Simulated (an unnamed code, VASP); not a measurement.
# Al2O3 (Corundum) in two plane-wave programs

One calculation is typed for both programs; each brings its own data sets. How far apart do they land? The cell is taken from a series of runs on this material, whose earlier steps may have relaxed, scaled, displaced or heated it; both programs get it as it stands.

Method: plane waves, with VASP 6.6.1 beside it; PBE and LDA, in the unnamed code.

### 1. Starting point

Symmetry: R-3c, No. 167, trigonal system. Conventional cell: a = 4.760 Å, b = 4.760 Å, c = 12.996 Å, α = 90.00°, β = 90.00°, γ = 120.00°. Nearest to Al lie 6 O at 1.86 to 1.97 Å. O has 4 Al at 1.86 to 1.97 Å nearest. Farther neighbours and most contacts between anions are not listed.

### 2. The unnamed code: single point, PBE, pair 1

Unnamed-code runs on PAW files that the input asks for by source.

A single point takes one fixed geometry, so differences don't come from the geometry; what else differs is listed under the comparison.

input.yaml

```yaml
crystal:
  lattice:
    - [2.38025, 1.3742379782, 4.3318666667]
    - [-2.38025, 1.3742379782, 4.3318666667]
    - [0.0, -2.7484759565, 4.3318666667]
  atoms:
    - { symbol: Al, position: [0.3519521927, 0.3519521927, 0.3519521927] }
    - { symbol: Al, position: [0.1480478073, 0.1480478073, 0.1480478073] }
    - { symbol: Al, position: [0.6480478073, 0.6480478073, 0.6480478073] }
    - { symbol: Al, position: [0.8519521927, 0.8519521927, 0.8519521927] }
    - { symbol: O, position: [0.5563111599, 0.9436888401, 0.25] }
    - { symbol: O, position: [0.25, 0.5563111599, 0.9436888401] }
    - { symbol: O, position: [0.9436888401, 0.25, 0.5563111599] }
    - { symbol: O, position: [0.4436888401, 0.0563111599, 0.75] }
    - { symbol: O, position: [0.75, 0.4436888401, 0.0563111599] }
    - { symbol: O, position: [0.0563111599, 0.75, 0.4436888401] }
kpoints:
  mp_grid: { grid: [3, 3, 3] }
hamiltonian:
  xc: pbe
  pseudopotentials: { kind: paw, source: dft, frozen_core: stored }
scf:
  occupations: { method: fixed }
  lower_state_search: "off"
  convergence: { dr2_threshold: 1.0e-09 }
output:
  embedding: [{ level: hf }]
basis:
  ecutwfc: 1000
```

Started as:

```sh
dft run input.yaml --threads 20 --pin off --max-ram 73728MiB --backend cpu --events-out ev --progress --plain --runs-dir out
```

Numbers of over 12 decimals in the logs are rounded to 6 here.

The log of the run:

```text
Engine: dft, aarch64-unknown-linux-gnu
Pseudopotentials: kind: paw
Pseudopotential: Al, paw, valence charge 11, recommended cutoff 900 eV (normal), Al.paw
Pseudopotential: O, paw, valence charge 6, recommended cutoff 930 eV (normal), O.paw
Functional definition: PBE
  parameter kappa = 0.804
  parameter beta = 0.066725
  exchange = pbe_x(kappa = kappa, mu = beta*pi^2/3)
  correlation = pbe_c(beta = beta)
Crystal: 10 atoms, lattice volume = 85.018 Å³
Basis set: ecut = 1000 eV, 6119 PW (Γ)
Bands: 50, of which v1, the nominal top of the filled ones, is band 40 counted from 1 (39 counted from 0)
Symmetry: 12 space group operations
Space group: R-3c (ITA 167), of the structure as read, at distance tolerance 4.4e-5 Å
k-points: 6 of 27
Non-local potential: Al, projectors of the file, l = 0: 2, l = 1: 2, l = 2: 1
Non-local potential: O, projectors of the file, l = 0: 2, l = 1: 2, l = 2: 1
PAW form: soft (Blöchl's): semilocal exchange-correlation on the pseudo side does not see the compensation charge
PAW one-centre angular grid: Al, 110 points (default); XC on 64 Gauss nodes
PAW one-centre angular grid: O, 110 points (default); XC on 64 Gauss nodes
Initial density: superposition of atomic densities (chi_scale 0.1, normalization cell, long waves kept (reshape's long-wave potential 0.01 eV rms))
Initial wavefunctions: pseudopotential atomic-orbital guess
Functional: x = pbe(κ = 0.804, μ = 0.219515), c = pbe(β = 0.066725)
SCF iter   1: F=—  HF=-13145.304386 eV  |F-HF|=—  |Δ(HF+E_count)|=         —  Δρ=9.78e-2  dr2=5.32e0  ethr=3.10e-3  ⟨swp⟩=5.3  Hψ=1174  notcnv=0  defer=37
preconditioner: auto → Resta (q_TF=auto, 2.701 Å⁻¹)  ε∞=3.4  [insulator: Δε(μ)=6.392 eV  Ē_g=17.843 eV  n_scr=26 (ndim 8)  ℏωp=27.9 eV  f_vac=0.000  ε∞_Penn≈3.4]
SCF iter   2: F=—  HF=-13143.997870 eV  |F-HF|=—  |Δ(HF+E_count)|=    1.31e0  Δρ=4.60e-2  dr2=1.05e0  ethr=3.10e-3  ⟨swp⟩=2.0  Hψ=509  notcnv=0  defer=42
SCF iter   3: F=—  HF=-13143.875099 eV  |F-HF|=—  |Δ(HF+E_count)|=   1.23e-1  Δρ=1.43e-2  dr2=1.52e-1  ethr=1.32e-3  ⟨swp⟩=3.5  Hψ=516  notcnv=0  defer=46
SCF iter   4: F=—  HF=-13143.873574 eV  |F-HF|=—  |Δ(HF+E_count)|=   1.53e-3  Δρ=2.49e-3  dr2=4.29e-3  ethr=1.89e-4  ⟨swp⟩=2.2  Hψ=409  notcnv=0  defer=48
SCF iter   5: F=—  HF=-13143.876483 eV  |F-HF|=—  |Δ(HF+E_count)|=   2.91e-3  Δρ=9.37e-4  dr2=4.40e-4  ethr=5.37e-6  ⟨swp⟩=2.7  Hψ=413  notcnv=0  defer=48
SCF iter   6: F=—  HF=-13143.877098 eV  |F-HF|=—  |Δ(HF+E_count)|=   6.15e-4  Δρ=1.04e-4  dr2=6.57e-6  ethr=5.50e-7  ⟨swp⟩=2.0  Hψ=433  notcnv=0  defer=48
SCF iter   7: F=—  HF=-13143.877041 eV  |F-HF|=—  |Δ(HF+E_count)|=   5.66e-5  Δρ=1.64e-5  dr2=1.46e-7  ethr=8.22e-9  ⟨swp⟩=2.0  Hψ=444  notcnv=0  defer=45
SCF iter   8: F=—  HF=-13143.877041 eV  |F-HF|=—  |Δ(HF+E_count)|=   1.78e-7  Δρ=3.76e-6  dr2=7.91e-9  ethr=1.83e-10  ⟨swp⟩=2.7  Hψ=516  notcnv=0  defer=45
SCF iter   9: F=-13143.877041 eV  HF=-13143.877041 eV  |F-HF|=1.26e-10  |Δ(HF+E_count)|=   8.36e-9  Δρ=5.88e-7  dr2=1.80e-10  ethr=1.25e-12  ⟨swp⟩=15.0  Hψ=1464  notcnv=0
SCF 1 converged in 9 iterations: F = -13143.877041 eV  dr2 = 1.80e-10
  greatest PAW one-centre occupation: 0.988 electrons in one spin orbital (limit 2), on the Al atom at site 3 (counted from 0), in its partial waves of l = 0
Embedding: level 1/1
SCF converged after 9 iterations
Free energy (F): -13143.877041 eV
Harris-Foulkes:  -13143.877041 eV  (|F-HF|=1.26e-10)
Internal energy: -13143.877041 eV  (E = F + TS)
E sigma→0 (E₀):  -13143.877041 eV
Fermi energy:    9.329570 eV
--- Per-component energies (eV) ---
  E_band       = -1845.813676
  E_kinetic    = 2486.252125
  E_local      = -11276.285221  (includes V_loc(G=0)·N_el)
  E_nonlocal   = 1864.808948
  E_hartree    = 3229.744488
  E_xc         = -826.457603
  E_vxc        = -1067.471265  (∫ρ·V_xc dr)
  E_paw        = -2155.222261  (= ΣΔE_a)
  E_vpaw       = -312.607449  (= ΣTr[D̂ρ^β])
  E_aug_tail   = -0.000266  (compensation charges beyond the density's cutoff)
  E_ewald      = -6466.717251
  E_smearing   = -0.000000  (= −TS)
  E_closure    = -0.000000  (closes the sum)
  Σ components = -13143.877041   (vs F -13143.877041, Δ=0.00e0)
--- Band table (eV; the first three rows and the last of 6) ---
  k-point 0: bands = [... 36 lower, 8.8379, 9.2921, 9.2921, 9.3296, 15.5653, 18.4753, 20.1074, 20.8744, ... 6 higher]
  k-point 1: bands = [... 36 lower, 8.4872, 8.7856, 9.1042, 9.1463, 17.5063, 19.1564, 19.5022, 19.8673, ... 6 higher]
  k-point 2: bands = [... 36 lower, 8.3143, 8.6487, 8.9646, 9.0020, 17.8666, 19.3991, 19.5387, 20.2022, ... 6 higher]
  k-point 5: bands = [... 36 lower, 8.3289, 8.4657, 8.6899, 8.7247, 18.9240, 19.2154, 19.5488, 19.9918, ... 6 higher]
--- Embedding: other levels on nested regions, to first order at the run's own orbitals ---
  hf on the whole cell: 40 occupied orbitals
    hf − pbe = 91.617759 eV: smooth +826.457603, one-centre +845.369907, exact exchange -1580.209751 eV
  E of the run      =    -13143.877041 eV
  E with the levels =    -13052.259282 eV; the forces and the stress are the run's own
```

It took 58 s on 20 threads of Arm Neoverse V2, overloaded host; peak memory 1.3 GiB.

### 3. VASP: single point, PBE, pair 1

The same cell, functional and mesh now go to VASP, with its own data sets.

Lines of VASP's logs that name or quote its potential files are left out.

INCAR

```
SYSTEM = Al2O3
PREC = Accurate
ENCUT = 520
EDIFF = 1E-06
NELM = 120
ISMEAR = 0
SIGMA = 0.01
LREAL = .FALSE.
ALGO = Normal
GGA = PE
NBANDS = 34
LORBIT = 11
LWAVE = .FALSE.
LCHARG = .FALSE.
ISIF = 2
LASPH = .TRUE.
GGA_COMPAT = .FALSE.
EFERMI = MIDGAP
KPAR = 2
```

POSCAR

```
Al2O3
1.0
    2.3802500000      1.3742379782      4.3318666667
   -2.3802500000      1.3742379782      4.3318666667
    0.0000000000     -2.7484759565      4.3318666667
Al O
4 6
Direct
    0.3519521927      0.3519521927      0.3519521927
    0.1480478073      0.1480478073      0.1480478073
    0.6480478073      0.6480478073      0.6480478073
    0.8519521927      0.8519521927      0.8519521927
    0.5563111599      0.9436888401      0.2500000000
    0.2500000000      0.5563111599      0.9436888401
    0.9436888401      0.2500000000      0.5563111599
    0.4436888401      0.0563111599      0.7500000000
    0.7500000000      0.4436888401      0.0563111599
    0.0563111599      0.7500000000      0.4436888401
```

KPOINTS

```
Automatic mesh
0
Gamma
3 3 3
0 0 0
```

Potentials, in the order of the species: Al and O (PBE family, release 64).

Started as:

```sh
mpirun -np 2 vasp_std
```

The log of the run:

```text
[banner, memory and clock lines left out]
running    2 mpi-ranks, on    1 nodes
 distrk:  each k-point on    1 cores,    2 groups
 distr:  one band on    1 cores,    1 groups

 POSCAR found type information on POSCAR AlO
 POSCAR found :  2 types and      10 ions
 LDA part: xc-table for (Slater+PW92), standard interpolation
 POSCAR, INCAR and KPOINTS ok, starting setup
 FFT: planning ... GRIDC
 FFT: planning ... GRID_SOFT
 FFT: planning ... GRID
 WAVECAR not read
 entering main loop
       N       E                     dE             d eps       ncg     rms          rms(c)
DAV:   1     0.233935236521E+03    0.23394E+03   -0.25821E+04   408   0.135E+03
DAV:   2    -0.702613205616E+02   -0.30420E+03   -0.29296E+03   518   0.292E+02
DAV:   3    -0.827148031962E+02   -0.12453E+02   -0.12416E+02   528   0.619E+01
DAV:   4    -0.828107395043E+02   -0.95936E-01   -0.95879E-01   504   0.626E+00
DAV:   5    -0.828119684455E+02   -0.12289E-02   -0.12287E-02   518   0.702E-01    0.176E+01
DAV:   6    -0.746891732098E+02    0.81228E+01   -0.29714E+01   502   0.292E+01    0.599E+00
DAV:   7    -0.747261352505E+02   -0.36962E-01   -0.81879E-01   494   0.462E+00    0.328E+00
DAV:   8    -0.747453142153E+02   -0.19179E-01   -0.81740E-02   504   0.224E+00    0.688E-01
DAV:   9    -0.747495368947E+02   -0.42227E-02   -0.20471E-02   528   0.796E-01    0.316E-01
DAV:  10    -0.747501741273E+02   -0.63723E-03   -0.75487E-04   472   0.168E-01    0.698E-02
DAV:  11    -0.747501389978E+02    0.35129E-04   -0.35440E-04   510   0.107E-01    0.227E-02
DAV:  12    -0.747501414435E+02   -0.24457E-05   -0.21565E-05   480   0.281E-02    0.546E-03
DAV:  13    -0.747501409943E+02    0.44920E-06   -0.31693E-06   486   0.995E-03
   1 F= -.74750141E+02 E0= -.74750141E+02  d E =0.000000E+00
```

From OUTCAR (step 3):

```text
ion  position               nearest neighbor table
   1  0.352  0.352  0.352-   9 1.86  10 1.86   8 1.86   7 1.97   5 1.97   6 1.97   2 2.65   3 2.79
                             3 2.79   3 2.79   2 3.22   2 3.22   2 3.22
   2  0.148  0.148  0.148-  10 1.86   9 1.86   8 1.86   6 1.97   5 1.97   7 1.97   1 2.65   4 2.79
                             4 2.79   4 2.79   1 3.22   1 3.22   1 3.22
   3  0.648  0.648  0.648-   6 1.86   7 1.86   5 1.86  10 1.97   8 1.97   9 1.97   4 2.65   1 2.79
                             1 2.79   1 2.79   4 3.22   4 3.22   4 3.22
   4  0.852  0.852  0.852-   7 1.86   6 1.86   5 1.86   9 1.97   8 1.97  10 1.97   3 2.65   2 2.79
                             2 2.79   2 2.79   3 3.22   3 3.22   3 3.22
   5  0.556  0.944  0.250-   3 1.86   4 1.86   1 1.97   2 1.97
   6  0.250  0.556  0.944-   3 1.86   4 1.86   2 1.97   1 1.97
   7  0.944  0.250  0.556-   4 1.86   3 1.86   1 1.97   2 1.97
   8  0.444  0.056  0.750-   1 1.86   2 1.86   3 1.97   4 1.97
   9  0.750  0.444  0.056-   1 1.86   2 1.86   4 1.97   3 1.97
  10  0.056  0.750  0.444-   2 1.86   1 1.86   3 1.97   4 1.97

  LATTYP: Found a trigonal (rhomboedric) cell.
 ALAT       =     5.1302230849
 COS(alpha) =     0.5694707703

 Subroutine GETGRP returns: Found 12 space group operations
 (whereof  6 operations were pure point group operations)

The static configuration has the point symmetry S_6 .
 The point group associated with its full space group is D_3d.

 Found      6 irreducible k-points:

   k-points           NKPTS =      6   k-points in BZ     NKDIM =      6   number of bands    NBANDS=     34

   dimension x,y,z NGX =    40 NGY =   40 NGZ =   40
   dimension x,y,z NGXF=    80 NGYF=   80 NGZF=   80

   ENCUT  =  520.0 eV  38.22 Ry    6.18 a.u.   9.54  9.54  9.54*2*pi/ulx,y,z

   NELECT =      48.0000    total number of electrons

 k-points in reciprocal lattice and weights: Automatic mesh
   0.00000000  0.00000000  0.00000000       0.037
   0.33333333 -0.00000000 -0.00000000       0.222
   0.33333333  0.33333333 -0.00000000       0.222
  -0.33333333  0.33333333  0.00000000       0.222
   0.33333333  0.33333333  0.33333333       0.074
  -0.33333333  0.33333333  0.33333333       0.222

 average (electrostatic) potential at core
       1 -71.4563       2 -71.4563       3 -71.4563       4 -71.4563       5 -67.0391
       6 -67.0391       7 -67.0391       8 -67.0391       9 -67.0391      10 -67.0391

 E-fermi :   9.2465

 k-point     1 :       0.0000    0.0000    0.0000
  band No.  band energies     occupation
    ...
     20       5.6435      2.00000
     21       5.6435      2.00000
     22       6.0971      2.00000
     23       6.0971      2.00000
     24       6.1333      2.00000
     25      12.3597      0.00000
     26      15.2690      0.00000
     27      16.8850      0.00000
     28      17.6614      0.00000
     29      17.6614      0.00000
    ...

 k-point     2 :       0.3333   -0.0000   -0.0000
  band No.  band energies     occupation
    ...
     20       4.7717      2.00000
     21       5.2915      2.00000
     22       5.5906      2.00000
     23       5.9096      2.00000
     24       5.9511      2.00000
     25      14.3027      0.00000
     26      15.9423      0.00000
     27      16.2944      0.00000
     28      16.6610      0.00000
     29      17.0535      0.00000
    ...

 k-point     3 :       0.3333    0.3333   -0.0000
  band No.  band energies     occupation
    ...
     20       4.8308      2.00000
     21       5.1174      2.00000
     22       5.4537      2.00000
     23       5.7691      2.00000
     24       5.8061      2.00000
     25      14.6632      0.00000
     26      16.1849      0.00000
     27      16.3360      0.00000
     28      16.9958      0.00000
     29      17.1045      0.00000
    ...

  Total        3.9059958      3.9059958      3.6543597      0.0000000     -0.0000000      0.0000000
  in kB       73.6090987     73.6090987     68.8669784      0.0000000     -0.0000000      0.0000000
  external PRESSURE =      72.0283919 kB  Pullay stress =       0.0000000 kB

  energy-cutoff  :      520.00
  volume of cell :       85.02
      direct lattice vectors                 reciprocal lattice vectors
     2.380250000  1.374237978  4.331866667     0.210061968  0.121279334  0.076949121
    -2.380250000  1.374237978  4.331866667    -0.210061968  0.121279334  0.076949121
     0.000000000 -2.748475957  4.331866667     0.000000000 -0.242558668  0.076949121

 POSITION                                       TOTAL-FORCE (eV/Angst)
 -----------------------------------------------------------------------------------
      0.00000     -0.00000      4.57383        -0.000000     -0.000000      0.028549
      0.00000     -0.00000      1.92397        -0.000000      0.000000     -0.028549
      0.00000     -0.00000      8.42177        -0.000000      0.000000     -0.028549
      0.00000     -0.00000     11.07163        -0.000000     -0.000000      0.028549
     -0.92206      1.37424      7.58077         0.024043     -0.000000     -0.000000
     -0.72910     -1.48564      7.58077        -0.012021      0.020822      0.000000
      1.65115      0.11140      7.58077        -0.012021     -0.020822      0.000000
      0.92206     -1.37424      5.41483        -0.024043     -0.000000     -0.000000
      0.72910      1.48564      5.41483         0.012021     -0.020822      0.000000
     -1.65115     -0.11140      5.41483         0.012021      0.020822      0.000000
 -----------------------------------------------------------------------------------
    total drift:                                0.000000     -0.000000      0.000000

  FREE ENERGIE OF THE ION-ELECTRON SYSTEM (eV)
  ---------------------------------------------------
  free  energy   TOTEN  =       -74.7501409943 eV

  energy  without entropy=      -74.7501409943  energy(sigma->0) =      -74.75014099

 total charge
# of ion       s       p       d       tot
------------------------------------------
    1        0.311   0.402   0.000   0.714
    2        0.311   0.402   0.000   0.714
    3        0.311   0.402   0.000   0.714
    4        0.311   0.402   0.000   0.714
    5        1.548   3.646   0.000   5.194
    6        1.548   3.646   0.000   5.194
    7        1.548   3.646   0.000   5.194
    8        1.548   3.646   0.000   5.194
    9        1.548   3.646   0.000   5.194
   10        1.548   3.646   0.000   5.194
--------------------------------------------------
tot         10.531  23.487   0.000  34.019

[... 3 further parts left out ...]
```

The run ends at a pressure of 7.20 GPa, with forces up to 0.029 eV/Å.

### 4. Comparison

Known differences besides the potentials themselves: fixed occupations in the unnamed code, narrow Gaussian smearing in VASP; the data sets hold 80 valence electrons in the unnamed code (on PAW files that the input asks for by source) and 48 in VASP; the cutoff is 1000 eV in the unnamed code and 520 eV in VASP. Total energies have different zeros and are not compared.

Both answers:

| quantity | unnamed code | VASP | difference |
| --- | --- | --- | --- |
| gap on the k mesh (eV) | 6.236 | 6.226 | +0.009 |

A gap on the mesh is an upper bound, since the band edges may lie between its points.

### 5. VASP: single point, PBE, pair 2

A single point takes one fixed geometry, so differences don't come from the geometry; what else differs is listed under the comparison. The cell compared in this pair holds 88.42 Å³, against 85.02 Å³ for the pair before.

INCAR is that of step 3.

POSCAR

```
Al2O3
1.0
    2.4115726709      1.3923221307      4.3888714495
   -2.4115726709      1.3923221307      4.3888714495
    0.0000000000     -2.7846442615      4.3888714495
Al O
4 6
Direct
    0.3520398352      0.3520398352      0.3520398352
    0.1479601648      0.1479601648      0.1479601648
    0.6479601648      0.6479601648      0.6479601648
    0.8520398352      0.8520398352      0.8520398352
    0.5559083774      0.9440916226      0.2500000000
    0.2500000000      0.5559083774      0.9440916226
    0.9440916226      0.2500000000      0.5559083774
    0.4440916226      0.0559083774      0.7500000000
    0.7500000000      0.4440916226      0.0559083774
    0.0559083774      0.7500000000      0.4440916226
```

KPOINTS is that of step 3.

Started as:

```sh
mpirun -np 2 vasp_std
```

The log of the run:

```text
[... set-up lines as in an earlier step ...]
 entering main loop
       N       E                     dE             d eps       ncg     rms          rms(c)
DAV:   1     0.239765143997E+03    0.23977E+03   -0.25360E+04   408   0.133E+03
DAV:   2    -0.692235909230E+02   -0.30899E+03   -0.29754E+03   526   0.295E+02
DAV:   3    -0.826455433243E+02   -0.13422E+02   -0.13371E+02   528   0.631E+01
DAV:   4    -0.827547848329E+02   -0.10924E+00   -0.10916E+00   520   0.655E+00
[...]
DAV:  11    -0.748045915716E+02    0.45772E-04   -0.39599E-04   490   0.113E-01    0.227E-02
DAV:  12    -0.748045944062E+02   -0.28346E-05   -0.24946E-05   486   0.298E-02    0.614E-03
DAV:  13    -0.748045938086E+02    0.59755E-06   -0.42732E-06   510   0.114E-02
   1 F= -.74804594E+02 E0= -.74804594E+02  d E =0.000000E+00
```

From OUTCAR (step 5):

```text
  Total       -1.2478529     -1.2478529     -1.2197665      0.0000000      0.0000000      0.0000000
  in kB      -22.6115215    -22.6115215    -22.1025867      0.0000000      0.0000000      0.0000000
  external PRESSURE =     -22.4418766 kB  Pullay stress =       0.0000000 kB

 POSITION                                       TOTAL-FORCE (eV/Angst)
 -----------------------------------------------------------------------------------
      0.00000     -0.00000      4.63517         0.000000     -0.000000      0.031314
      0.00000     -0.00000      1.94813         0.000000      0.000000     -0.031314
      0.00000     -0.00000      8.53144         0.000000      0.000000     -0.031314
      0.00000     -0.00000     11.21848         0.000000     -0.000000      0.031314
     -0.93613      1.39232      7.68053         0.021074     -0.000000     -0.000000
     -0.73772     -1.50688      7.68053        -0.010537      0.018250      0.000000
      1.67385      0.11455      7.68053        -0.010537     -0.018250      0.000000
      0.93613     -1.39232      5.48609        -0.021074     -0.000000     -0.000000
      0.73772      1.50688      5.48609         0.010537     -0.018250      0.000000
     -1.67385     -0.11455      5.48609         0.010537      0.018250      0.000000
 -----------------------------------------------------------------------------------
    total drift:                               -0.000000      0.000000      0.000000

  FREE ENERGIE OF THE ION-ELECTRON SYSTEM (eV)
  ---------------------------------------------------
  free  energy   TOTEN  =       -74.8045938086 eV

  energy  without entropy=      -74.8045938086  energy(sigma->0) =      -74.80459381

[... 1 part as in an earlier step ...]

[... 2 further parts left out ...]
[key lines of the parts left out:]
E-fermi :   8.5613
```

The run ends at a pressure of -2.24 GPa, with forces up to 0.031 eV/Å.

(Part 1 of 2 ends here.)

[Lines on the potential files, build, host, timing and source positions are cut from VASP's logs without a mark.]

[Logs are printed without paths, hosts, clocks, repeated set-up lines and the standing remarks that a program may print on its own settings, such as how far it seeks lower states.]

[Hosts, paths, dates, database ids (printed as entryN), source tags and the programs' standing remarks are cut or masked in the printed files.]

[VASP runs that did not converge can be left out without a line of their own.]
